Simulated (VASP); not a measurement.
# Settings for In: density of states

In, Im-3m (no. 229), 1 atom in the cell. LDA; PAW potentials In_d (LDA set). VASP 6.6.1.

Wanted: density of states by 0.5 eV bins within 8 %; centre of the states within 12 eV below the valence top within 0.03 eV; states at the Fermi level within 8 %.

What the run is for: density of states; Accuracy asked: standard; k mesh of the density: 11 × 11 × 11.

POSCAR:
```
In
1.0
   -1.8825252400      1.8825252400      1.8825252400
    1.8825252400     -1.8825252400      1.8825252400
    1.8825252400      1.8825252400     -1.8825252400
In
1
Direct
    0.0000000000      0.0000000000      0.0000000000
```

The series start from Plane-wave cutoff (eV): 280; k-point mesh: 14 × 14 × 14; Energy points (NEDOS): 2001; Occupations for the DOS: ISMEAR=-5; Electronic threshold (eV): 1e-6; Precision mode (PREC): Accurate. Each series keeps the choices made before it, and each single choice may use up half of a tolerance. Times cover all steps of a run.

## Plane-wave cutoff (eV)

| Plane-wave cutoff (eV) | Density of states by 0.5 eV bins, largest deviation against the largest value | Centre of the states within 12 eV below the valence top (eV) | States at the Fermi level (states/eV/atom) | Time (s) |
|---|---|---|---|---|
| 190 | 0.66 % | -3.847 | 0.4505 | 5.2 |
| 240 | 0.28 % | -3.849 | 0.45 | 5.8 |
| 280 | 0.3 % | -3.849 | 0.4499 | 10 |
| 310 | 0.23 % | -3.849 | 0.45 | 12 |
| 380 | 0.035 % | -3.849 | 0.4501 | 13 |
| 480 (reference) | 0 % | -3.849 | 0.4501 | 14 |

Chosen: 190, the loosest value from which every tighter one stays within half of the tolerance.

## k-point mesh

| k-point mesh | Density of states by 0.5 eV bins, largest deviation against the largest value | Centre of the states within 12 eV below the valence top (eV) | States at the Fermi level (states/eV/atom) | Time (s) |
|---|---|---|---|---|
| 6 × 6 × 6 | 35 % | -3.751 | 0.4414 | 2.7 |
| 7 × 7 × 7 | 34 % | -3.846 | 0.5761 | 2.7 |
| 9 × 9 × 9 | 29 % | -3.855 | 0.4009 | 3.2 |
| 11 × 11 × 11 | 22 % | -3.831 | 0.4379 | 3.9 |
| 14 × 14 × 14 | 16 % | -3.847 | 0.4505 | 5.2 |
| 16 × 16 × 16 | 11 % | -3.854 | 0.449 | 6.6 |
| 20 × 20 × 20 | 6.4 % | -3.843 | 0.4567 | 11 |
| 24 × 24 × 24 | 2.3 % | -3.839 | 0.4679 | 16 |
| 30 × 30 × 30 (reference) | 0 % | -3.837 | 0.4645 | 30 |

Chosen: 24 × 24 × 24.

## Energy points (NEDOS)

| Energy points (NEDOS) | Density of states by 0.5 eV bins, largest deviation against the largest value | Centre of the states within 12 eV below the valence top (eV) | States at the Fermi level (states/eV/atom) | Time (s) |
|---|---|---|---|---|
| 301 | 0.36 % | -3.865 | 0.4658 | 16 |
| 501 | 0.43 % | -3.847 | 0.4684 | 16 |
| 1001 | 0.12 % | -3.846 | 0.4663 | 16 |
| 2001 | 0.11 % | -3.839 | 0.4679 | 16 |
| 4001 (reference) | 0 % | -3.839 | 0.467 | 16 |

Chosen: 501.

## Occupations for the DOS

| Occupations for the DOS | Density of states by 0.5 eV bins, largest deviation against the largest value | Centre of the states within 12 eV below the valence top (eV) | States at the Fermi level (states/eV/atom) | Time (s) |
|---|---|---|---|---|
| ISMEAR=-5 | 0 % | -3.847 | 0.4684 | 16 |
| ISMEAR=-4 | 0 % | -3.847 | 0.4684 | 16 |
| ISMEAR=0 SIGMA=0.05 | 12 % | -3.861 | 0.5636 | 8.6 |
| ISMEAR=0 SIGMA=0.1 | 10 % | -3.856 | 0.5394 | 9.5 |
| ISMEAR=-15 SIGMA=0.025 | 0.018 % | -3.846 | 0.4684 | 20 |
| ISMEAR=1 SIGMA=0.1 | 12 % | -3.860 | 0.5667 | 9.2 |

Chosen: ISMEAR=-5; no other choice that stays within half of the tolerance saves 30 % of the time.

## Electronic threshold (eV)

| Electronic threshold (eV) | Density of states by 0.5 eV bins, largest deviation against the largest value | Centre of the states within 12 eV below the valence top (eV) | States at the Fermi level (states/eV/atom) | Time (s) |
|---|---|---|---|---|
| 0.001 | 0.018 % | -3.847 | 0.4683 | 14 |
| 0.0001 | 0.018 % | -3.847 | 0.4684 | 15 |
| 1e-5 | 0.018 % | -3.847 | 0.4684 | 15 |
| 1e-6 (reference) | 0 % | -3.847 | 0.4684 | 16 |

Chosen: 0.001.

## Precision mode (PREC)

| Precision mode (PREC) | Density of states by 0.5 eV bins, largest deviation against the largest value | Centre of the states within 12 eV below the valence top (eV) | States at the Fermi level (states/eV/atom) | Time (s) |
|---|---|---|---|---|
| Normal | 0.018 % | -3.847 | 0.4683 | 12 |
| Accurate (reference) | 0 % | -3.847 | 0.4683 | 14 |

Chosen: Normal.

## All choices together

| Input | Density of states by 0.5 eV bins, largest deviation against the largest value | Centre of the states within 12 eV below the valence top (eV) | States at the Fermi level (states/eV/atom) | Time (s) |
|---|---|---|---|---|
| defaults for smearing, thresholds and mesh (naive) | 199 % | -3.962 | 1.403 | 4.3 |
| chosen settings | 3.2 % | -3.847 | 0.4683 | 12 |
| reference settings throughout | 0 % | -3.837 | 0.4642 | 80 |

The tolerance is met.

## The input

INCAR.step1:
```
SYSTEM = In
GGA = CA ; ISMEAR = 1
SIGMA = 0.1 ; LWAVE = .False.
LCHARG = .True. ; NBANDS = 20
PREC = Normal ; LASPH = .True.
LREAL = .False. ; ALGO = Normal
EDIFF = 0.001 ; NELM = 120
GGA_COMPAT = .False. ; ENCUT = 190
```

INCAR.step2, as INCAR.step1 but for:
```
- ISMEAR = 1
- SIGMA = 0.1
- LCHARG = .True.
+ ISMEAR = -5
+ LCHARG = .False.
+ NEDOS = 501
+ LORBIT = 11
+ EMIN = -9.9695
+ EMAX = 15.0305
+ ICHARG = 11
```

KPOINTS.step1:
```
k-points
0
Gamma
  11 11 11
```

KPOINTS.step2:
```
Automatic mesh
0
Gamma
  24 24 24
  0 0 0
```

Commands (each step's output is kept before the next begins):
```
cat potpaw_LDA.64/In_d/POTCAR > POTCAR
cp INCAR.step1 INCAR
cp KPOINTS.step1 KPOINTS
mpirun -np 1 vasp_std > vasp.out
cp INCAR.step2 INCAR
cp KPOINTS.step2 KPOINTS
mpirun -np 1 vasp_std > vasp.out
```

The chosen input took VASP 6.6.1 12 s on 1 core (Intel Xeon 6975P-C (Granite Rapids)), a shared host.
